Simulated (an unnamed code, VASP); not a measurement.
# CaSe: VASP beside the unnamed code

Aim: how closely do two programs agree when they are given the same cell, functional and k mesh? The cell is taken from a series of VASP runs on this material, whose earlier steps may have relaxed, scaled or displaced it; both programs get it as it stands.

Main program and level: unnamed code; plane waves, with VASP 6.6.1 beside it; relaxation of cell and atoms at PBEsol.

## 1. The structure

It takes space group Fm-3m (No. 225, cubic). Conventional cell: a = 5.876 Å, b = 5.876 Å, c = 5.876 Å, α = 90.00°, β = 90.00°, γ = 90.00°. Se has 6 Ca at 2.94 Å nearest. Nearest to Ca lie 6 Se at 2.94 Å. Farther neighbours and most contacts between anions are not listed.

Structure file:

```xyz
2
Lattice="0.0000 2.9380 2.9380 2.9380 0.0000 2.9380 2.9380 2.9380 0.0000" Properties=species:S:1:pos:R:3 pbc="T T T"
Se    2.9380    2.9380    2.9380
Ca    0.0000    0.0000    0.0000
```

## 2. VASP: relaxation of cell and atoms, PBEsol

The relaxed volume is the usual yardstick between codes: its relative difference is about their pressure difference at one cell divided by the bulk modulus.

Lines of VASP's logs that name or quote its potential files are left out.

Input file INCAR:

```
SYSTEM = CaSe
PREC = Accurate
ENCUT = 450
EDIFF = 1E-06
NELM = 100
ISMEAR = 0
SIGMA = 0.03
LREAL = .FALSE.
ALGO = Normal
GGA = PS
NBANDS = 14
LORBIT = 11
LWAVE = .FALSE.
LCHARG = .FALSE.
KPAR = 4
IBRION = 2
NSW = 50
ISIF = 3
EDIFFG = -0.006
```

Input file POSCAR:

```
CaSe
1.0
    0.0000000000      2.9379603428      2.9379603428
    2.9379603428      0.0000000000      2.9379603428
    2.9379603428      2.9379603428      0.0000000000
Se Ca
1 1
Direct
    0.5000000000      0.5000000000      0.5000000000
    0.0000000000      0.0000000000      0.0000000000
```

Input file KPOINTS:

```
Automatic mesh
0
Gamma
6 6 6
0 0 0
```

The projector-augmented-wave data sets are Se and Ca_sv (PBE family, release 64).

The run is started by

```sh
mpirun -np 4 vasp_std
```

Numbers of over 12 decimals in the logs are rounded to 6 here.

Output:

```text
[banner, memory and clock lines left out]
running    4 mpi-ranks, on    1 nodes
 distrk:  each k-point on    1 cores,    4 groups
 distr:  one band on    1 cores,    1 groups

 POSCAR found type information on POSCAR SeCa
 POSCAR found :  2 types and       2 ions
|                                                                             |
|               ----> ADVICE to this user running VASP <----                  |
|                                                                             |
|     You enforced a specific xc type in the INCAR file but a different       |
|     [... a line on the potential file left out ...]
|     I HOPE YOU KNOW WHAT YOU ARE DOING!                                     |
|                                                                             |

 LDA part: xc-table for (Slater+PW92), standard interpolation
 POSCAR, INCAR and KPOINTS ok, starting setup
 FFT: planning ... GRIDC
 FFT: planning ... GRID_SOFT
 FFT: planning ... GRID
 WAVECAR not read
 entering main loop
       N       E                     dE             d eps       ncg     rms          rms(c)
DAV:   1     0.977122429883E+02    0.97712E+02   -0.69539E+03   448   0.938E+02
DAV:   2    -0.592463403190E+01   -0.10364E+03   -0.98813E+02   550   0.242E+02
DAV:   3    -0.100358482129E+02   -0.41112E+01   -0.40710E+01   628   0.463E+01
DAV:   4    -0.102196594147E+02   -0.18381E+00   -0.18372E+00   616   0.855E+00
DAV:   5    -0.102210680174E+02   -0.14086E-02   -0.14086E-02   582   0.860E-01    0.428E+00
DAV:   6    -0.100875665257E+02    0.13350E+00   -0.19613E-01   532   0.239E+00    0.252E+00
DAV:   7    -0.100712478823E+02    0.16319E-01   -0.89849E-02   614   0.199E+00    0.712E-01
DAV:   8    -0.100717686205E+02   -0.52074E-03   -0.85797E-03   520   0.770E-01    0.768E-02
DAV:   9    -0.100718576146E+02   -0.88994E-04   -0.50771E-04   574   0.224E-01    0.527E-02
DAV:  10    -0.100718942268E+02   -0.36612E-04   -0.76176E-05   534   0.581E-02    0.150E-02
DAV:  11    -0.100718967801E+02   -0.25534E-05   -0.29272E-05   532   0.542E-02    0.555E-03
DAV:  12    -0.100718963799E+02    0.40026E-06   -0.14483E-06   436   0.985E-03
   1 F= -.10071896E+02 E0= -.10071896E+02  d E =-.100719E+02
 curvature:   0.00 expect dE= 0.000E+00 dE for cont linesearch  0.000E+00
 trial: gam= 0.00000 g(F)=  0.213E-62 g(S)=  0.423E-06 ort = 0.000E+00 (trialstep = 0.100E+01)
 search vector abs. value=  0.423E-06
 reached required accuracy - stopping structural energy minimisation
```

From OUTCAR (step 2):

```text
ion  position               nearest neighbor table
   1  0.500  0.500  0.500-   2 2.94   2 2.94   2 2.94   2 2.94   2 2.94   2 2.94
   2  0.000  0.000  0.000-   1 2.94   1 2.94   1 2.94   1 2.94   1 2.94   1 2.94

  LATTYP: Found a face centered cubic cell.
 ALAT       =     5.8759206856

 Subroutine GETGRP returns: Found 48 space group operations
 (whereof 48 operations were pure point group operations)

The static configuration has the point symmetry O_h .

 Found     16 irreducible k-points:

   k-points           NKPTS =     16   k-points in BZ     NKDIM =     16   number of bands    NBANDS=     14

   dimension x,y,z NGX =    30 NGY =   30 NGZ =   30
   dimension x,y,z NGXF=    60 NGYF=   60 NGZF=   60

   ENCUT  =  450.0 eV  33.07 Ry    5.75 a.u.   7.19  7.19  7.19*2*pi/ulx,y,z

   NELECT =      16.0000    total number of electrons

 k-points in reciprocal lattice and weights: Automatic mesh
   0.00000000  0.00000000  0.00000000       0.005
   0.16666667  0.00000000  0.00000000       0.037
   0.33333333  0.00000000  0.00000000       0.037
   0.50000000  0.00000000  0.00000000       0.019
   0.16666667  0.16666667  0.00000000       0.028
   0.33333333  0.16666667  0.00000000       0.111
   0.50000000  0.16666667  0.00000000       0.111
  -0.33333333  0.16666667  0.00000000       0.111
  -0.16666667  0.16666667  0.00000000       0.056
[...]
-0.33333333  0.33333333  0.16666667       0.111
  -0.33333333  0.50000000  0.16666667       0.056

 average (electrostatic) potential at core
       1 -53.9807       2 -45.7900

 E-fermi :   2.6609

 k-point     1 :       0.0000    0.0000    0.0000
  band No.  band energies     occupation
    ...
      4     -18.0768      2.00000
      5      -9.4122      2.00000
      6       2.4836      2.00000
      7       2.4836      2.00000
      8       2.4836      2.00000
      9       5.7727      0.00000
     10       6.1210      0.00000
     11       6.1210      0.00000
     12       6.1210      0.00000
     13       6.7434      0.00000
    ...

 k-point     2 :       0.1667    0.0000    0.0000
  band No.  band energies     occupation
    ...
      4     -18.0790      2.00000
      5      -9.2409      2.00000
      6       1.2438      2.00000
      7       2.0712      2.00000
      8       2.0712      2.00000
      9       6.0370      0.00000
     10       6.4939      0.00000
     11       6.4939      0.00000
     12       7.2894      0.00000
     13       7.4702      0.00000
    ...

 k-point     3 :       0.3333    0.0000    0.0000
  band No.  band energies     occupation
    ...
      4     -18.0833      2.00000
      5      -8.8690      2.00000
      6      -0.3070      2.00000
      7       1.4677      2.00000
      8       1.4677      2.00000
      9       6.3387      0.00000
     10       7.3543      0.00000
     11       7.3543      0.00000
     12       8.5996      0.00000
     13       8.9806      0.00000
    ...

  Total        0.0024188      0.0024188      0.0024188     -0.0000000     -0.0000000      0.0000000
  in kB        0.0764072      0.0764072      0.0764072     -0.0000000     -0.0000000      0.0000000
  external PRESSURE =       0.0764072 kB  Pullay stress =       0.0000000 kB

  energy-cutoff  :      450.00
  volume of cell :       50.72
      direct lattice vectors                 reciprocal lattice vectors
     0.000000000  2.937960343  2.937960343    -0.170186096  0.170186096  0.170186096
     2.937960343  0.000000000  2.937960343     0.170186096 -0.170186096  0.170186096
     2.937960343  2.937960343  0.000000000     0.170186096  0.170186096 -0.170186096

 POSITION                                       TOTAL-FORCE (eV/Angst)
 -----------------------------------------------------------------------------------
      2.93796      2.93796      2.93796        -0.000000      0.000000      0.000000
      0.00000      0.00000      0.00000         0.000000      0.000000     -0.000000
 -----------------------------------------------------------------------------------
    total drift:                               -0.000000      0.000000      0.000000

  FREE ENERGIE OF THE ION-ELECTRON SYSTEM (eV)
  ---------------------------------------------------
  free  energy   TOTEN  =       -10.0718963799 eV

  energy  without entropy=      -10.0718963799  energy(sigma->0) =      -10.07189638

 reached required accuracy - stopping structural energy minimisation

 total charge
# of ion       s       p       d       tot
------------------------------------------
    1        1.432   2.486   0.006   3.924
    2        2.034   5.852   0.250   8.136
--------------------------------------------------
tot          3.466   8.338   0.255  12.059

[... 3 further parts left out ...]
```

CONTCAR:

```
CaSe
   1.00000000000000
     0.0000000000000000    2.9379603427999998    2.9379603427999998
     2.9379603427999998    0.0000000000000000    2.9379603427999998
     2.9379603427999998    2.9379603427999998    0.0000000000000000
  Se              Ca
     1     1
Direct
     0.5000000000000000    0.5000000000000000    0.5000000000000000
     0.0000000000000000    0.0000000000000000    0.0000000000000000
```

## 3. The unnamed code: relaxation of cell and atoms, PBEsol

The unnamed code runs on its default PAW (the set named soft_2) files.

The same cell, functional, mesh and smearing now go to the unnamed code, which takes its cutoff from its data sets.

Input file input.yaml:

```yaml
crystal:
  lattice:
    - [0.0, 2.9379603428, 2.9379603428]
    - [2.9379603428, 0.0, 2.9379603428]
    - [2.9379603428, 2.9379603428, 0.0]
  atoms:
    - { symbol: Se, position: [0.5, 0.5, 0.5] }
    - { symbol: Ca, position: [0.0, 0.0, 0.0] }
hamiltonian:
  xc: pbesol
  pseudopotentials: { kind: paw }
kpoints:
  mp_grid: { grid: [6, 6, 6] }
scf:
  occupations: { method: gaussian, width: 0.03 }
relax:
  f_tol: 0.01
  max_steps: 60
  cell: { stress_tol: 0.05 }
output:
  forces: true
  stress: true
  write_density: true
  write_potential: true
  elf: true
  volumetric_format: npy
```

The run is started by

```sh
dft run input.yaml --threads 4 --pin off --max-ram 9216MiB --backend cpu --events-out ev --progress --plain --runs-dir out
```

Output:

```text
Engine: dft, aarch64-unknown-linux-gnu
Pseudopotentials: kind: paw
Pseudopotential: Se, paw, valence charge 16, recommended cutoff 420 eV (normal), Se.paw
Pseudopotential: Ca, paw, valence charge 10, recommended cutoff 420 eV (normal), Ca.paw
Functional definition: PBEsol
  exchange = pbesol_x
  correlation = pbesol_c
Crystal: 2 atoms, lattice volume = 50.719 Å³
Basis set: ecut = 420 eV, 965 PW (Γ), exchange–correlation on 60×60×60 points (8 copies of the dense FFT grid, shifted against one another)
Bands: 17, of which v1, the nominal top of the filled ones, is band 13 counted from 1 (12 counted from 0)
Symmetry: 48 space group operations
Space group: Fm-3m (ITA 225), of the structure as read, at distance tolerance 3.7e-5 Å
k-points: 16 of 216
Non-local potential: Se, projectors of the file, l = 0: 2, l = 1: 2, l = 2: 3, l = 3: 1
Non-local potential: Ca, projectors of the file, l = 0: 3, l = 1: 2, l = 2: 2
PAW form: soft (Blöchl's): semilocal exchange-correlation on the pseudo side does not see the compensation charge
PAW frozen core: Se, regenerated for the run's functional, and the local potential with it (the file was generated under x = pbe(κ = 0.804, μ = 0.219515), c = pbe(β = 0.066725))
PAW frozen core: Ca, regenerated for the run's functional, and the local potential with it (the file was generated under x = pbe(κ = 0.804, μ = 0.219515), c = pbe(β = 0.066725))
PAW one-centre angular grid: Se, 590 points (default); XC on 64 Gauss nodes
PAW one-centre angular grid: Ca, 110 points (default); XC on 64 Gauss nodes
Initial density: superposition of atomic densities (neutral atoms: chi_scale 0, normalization atom), corrected by the library's trained network
Initial wavefunctions: pseudopotential atomic-orbital guess
Functional: x = pbesol(κ = 0.804, μ = 0.123457), c = pbesol(β = 0.046)
SCF iter   1: F=—  HF=-7222.040629 eV  |F-HF|=—  |Δ(HF+E_count)|=         —  Δρ=2.78e-3  dr2=5.13e-3  ethr=1.77e-3  ⟨swp⟩=6.8  Hψ=1557  notcnv=0
preconditioner: auto → none  [insulator: Δε(μ)=1.850 eV  Ē_g=8.951 eV  σ=0.030 eV  W_gap=1.00  n_scr=14 (ndim 8)  ℏωp=14.7 eV  f_vac=0.000  D(μ)=0.00/eV (n_scr^D=0)  ε∞_Penn≈3.7]
SCF iter   2: F=—  HF=-7222.038767 eV  |F-HF|=—  |Δ(HF+E_count)|=   1.86e-3  Δρ=1.01e-3  dr2=3.39e-4  ethr=1.97e-5  ⟨swp⟩=2.6  Hψ=617  notcnv=0
SCF iter   3: F=—  HF=-7222.038794 eV  |F-HF|=—  |Δ(HF+E_count)|=   2.71e-5  Δρ=3.54e-4  dr2=3.56e-5  ethr=1.30e-6  ⟨swp⟩=2.3  Hψ=411  notcnv=0
SCF iter   4: F=—  HF=-7222.038807 eV  |F-HF|=—  |Δ(HF+E_count)|=   1.24e-5  Δρ=7.34e-5  dr2=1.90e-6  ethr=1.37e-7  ⟨swp⟩=2.0  Hψ=322  notcnv=0
SCF iter   5: F=—  HF=-7222.038807 eV  |F-HF|=—  |Δ(HF+E_count)|=   7.93e-8  Δρ=1.15e-5  dr2=1.18e-7  ethr=7.32e-9  ⟨swp⟩=2.0  Hψ=476  notcnv=0
SCF iter   6: F=-7222.038807 eV  HF=-7222.038807 eV  |F-HF|=2.87e-10  |Δ(HF+E_count)|=   3.26e-8  Δρ=2.83e-6  dr2=2.47e-9  ethr=3.85e-10  ⟨swp⟩=7.1  Hψ=1405  notcnv=0
SCF 1 converged in 6 iterations: F = -7222.038807 eV  dr2 = 2.47e-9
  greatest PAW one-centre occupation: 1.000 electrons in one spin orbital (limit 2), on the Se atom at site 0 (counted from 0), in its partial waves of l = 2
relax step   1: F+E_penalty+E_count = -7222.03880655 eV  Δ(F+E_penalty+E_count) = +0.000e0 eV  max|allowed force component| = 1.381e-29 eV/Å  Δτ_max = 0.0000 Å  P = -0.187 GPa  Ω = 50.719 Å³  (6 SCF iters, dr2 threshold 1.00e-7 eV, accepted)
[...]
relax step   2: F+E_penalty+E_count = -7222.03890686 eV  Δ(F+E_penalty+E_count) = -1.003e-4 eV  max|allowed force component| = 2.892e-30 eV/Å  Δτ_max = 0.0000 Å  P = +0.077 GPa  Ω = 50.461 Å³  energy of the carried Pulay correction = +1.055e-5 eV  (4 SCF iters, dr2 threshold 8.77e-8 eV, accepted)
[...]
relax step   3: F+E_penalty+E_count = -7222.03892162 eV  Δ(F+E_penalty+E_count) = -1.475e-5 eV  max|allowed force component| = 5.654e-30 eV/Å  Δτ_max = 0.0000 Å  P = -0.000 GPa  Ω = 50.536 Å³  energy of the carried Pulay correction = +7.487e-6 eV  (4 SCF iters, dr2 threshold 1.48e-8 eV, accepted)
[...]
relax step   4: F+E_penalty+E_count = -7222.03890985 eV  Δ(F+E_penalty+E_count) = +1.176e-5 eV  max|allowed force component| = 6.163e-31 eV/Å  Δτ_max = 0.0000 Å  P = -0.000 GPa  Ω = 50.536 Å³  stress off target by 3.63e-4 GPa  SCF on the basis re-selected at this cell (its energy is not comparable with the rows above)  (4 SCF iters)
basis re-selected at this cell: Δ(F+E_penalty+E_count) = +1.176e-5 eV, ΔP = +0.000 GPa vs the last step (what re-selecting the basis moved, of the pressure what is left beyond the Pulay correction that the steps carried, after the strain that the cell walked since its last selection, with what the two solves' SCF thresholds leave and, on support functions, any second-order correction that the steps lacked; it is no m [...]
SCF converged after 4 iterations
Free energy (F): -7222.038910 eV
Harris-Foulkes:  -7222.038910 eV  (|F-HF|=1.82e-12)
Internal energy: -7222.038910 eV  (E = F + TS)
E sigma→0 (E₀):  -7222.038910 eV
Fermi energy:    8.185698 eV
--- Per-component energies (eV) ---
  E_band       = -506.438743
  E_kinetic    = 398.677704
  E_local      = -3175.882185  (includes V_loc(G=0)·N_el)
  E_nonlocal   = -529.170465
  E_hartree    = 1458.127615
  E_xc         = -240.758933
  E_vxc        = -270.547386  (∫ρ·V_xc dr)
  E_paw        = -2703.985520  (= ΣΔE_a)
  E_vpaw       = 154.228993  (= ΣTr[D̂ρ^β])
  E_aug_tail   = -0.000613  (compensation charges beyond the density's cutoff)
  E_ewald      = -2430.173758
  E_core_change = 1.127245  (= ΣΔE_core)
  E_smearing   = -0.000000  (= −TS)
  E_closure    = -0.000000  (closes the sum)
  Σ components = -7222.038910   (vs F -7222.038910, Δ=0.00e0)
--- Forces (eV/Å), atoms counted from 1 ---
  atom   1  Se     0.00000000    -0.00000000     0.00000000
  atom   2  Ca    -0.00000000     0.00000000    -0.00000000
  max |Σ_I F_I| component: 1.04e-30 eV/Å
--- Stress (GPa, compression-positive) ---
       -0.000363      -0.000000      -0.000000
       -0.000000      -0.000363      -0.000000
       -0.000000      -0.000000      -0.000363
  P = ⅓ Tr σ = -0.0004 GPa (-0.004 kbar)
--- Band table (eV; the first three rows and the last of 16) ---
  k-point 0: bands = [... 9 lower, -4.6619, 7.2462, 7.2462, 7.2462, 10.5583, 10.8915, 10.8915, 10.8915]
  k-point 1: bands = [... 9 lower, -4.4902, 6.0060, 6.8340, 6.8340, 10.8103, 11.2648, 11.2648, 12.0729]
  k-point 2: bands = [... 9 lower, -4.1176, 4.4527, 6.2306, 6.2306, 11.1106, 12.1268, 12.1268, 13.3807]
  k-point 15: bands = [... 9 lower, -3.9771, 4.8721, 5.5967, 5.6717, 10.4836, 12.4520, 12.6175, 13.1330]
--- Relaxed structure (3 steps of the walk, 3 accepted, 1 SCFs on fresh bases) ---
  F+E_penalty+E_count = -7222.03890985 eV   max|allowed force component| = 6.163e-31 eV/Å   (the final SCF, on the basis selected at the relaxed cell)
  cell:  # Å, volume = 50.5356 Å³
    - [0, 2.934422, 2.934422]
    - [2.934422, 0, 2.934422]
    - [2.934422, 2.934422, 0]
  atoms:
    - { symbol: Se, position: [0.5, 0.5, 0.5] }
    - { symbol: Ca, position: [0, 0, 0] }
```

Wall time 1.4 s (4 threads of Arm Neoverse V1, shared host); peak memory 0.33 GiB.

## 4. Comparison

Known differences besides the potentials themselves: both relaxations stop at a tolerance, which leaves soft axes loose, and VASP keeps its plane-wave basis; the data sets hold 26 valence electrons in the unnamed code (default PAW (the set named soft_2) files) and 16 in VASP; the cutoff is 420 eV in the unnamed code and 450 eV in VASP; the unnamed code makes its cores anew for this functional, VASP keeps those of its PBE data sets; VASP leaves aspherical gradient terms in its spheres out (LASPH is not set), the unnamed code keeps them; the unnamed code adds a Pulay correction to the stress that steers its cell, VASP none. Total energies have different zeros and are not compared.

Both answers:

```csv
quantity,unnamed code,VASP,difference
volume (Å³),50.54,50.72,-0.36 %
"edge a after relaxation, in the typed setting (Å)",4.150,4.155,-0.12 %
```

The walks stopped with 0.00 GPa left in the unnamed code and 0.01 GPa in VASP; each walk ends within a tolerance, so the volume difference is uncertain by about these residues over the bulk modulus, most in soft cells.

## 5. Summary of results

| Item | Value |
| --- | --- |
| difference in volume (relaxation of cell and atoms, PBEsol) | -0.36 % |

The difference in volume is -0.36 % (relaxation of cell and atoms, PBEsol), within the 1.2 % picked in this series as the mark of a large difference, as far as the stopping tolerances let one tell. Such differences can come from data sets, numerical settings and the points named under the comparisons, not from the functional's error against experiment.

[Lines on the potential files, build, host, timing and source positions are cut from VASP's logs without a mark.]

[Logs are printed without paths, hosts, clocks, repeated set-up lines and the standing remarks that a program may print on its own settings, such as how far it seeks lower states.]

[Hosts, paths, dates, database ids (printed as entryN), source tags and the programs' standing remarks are cut or masked in the printed files.]
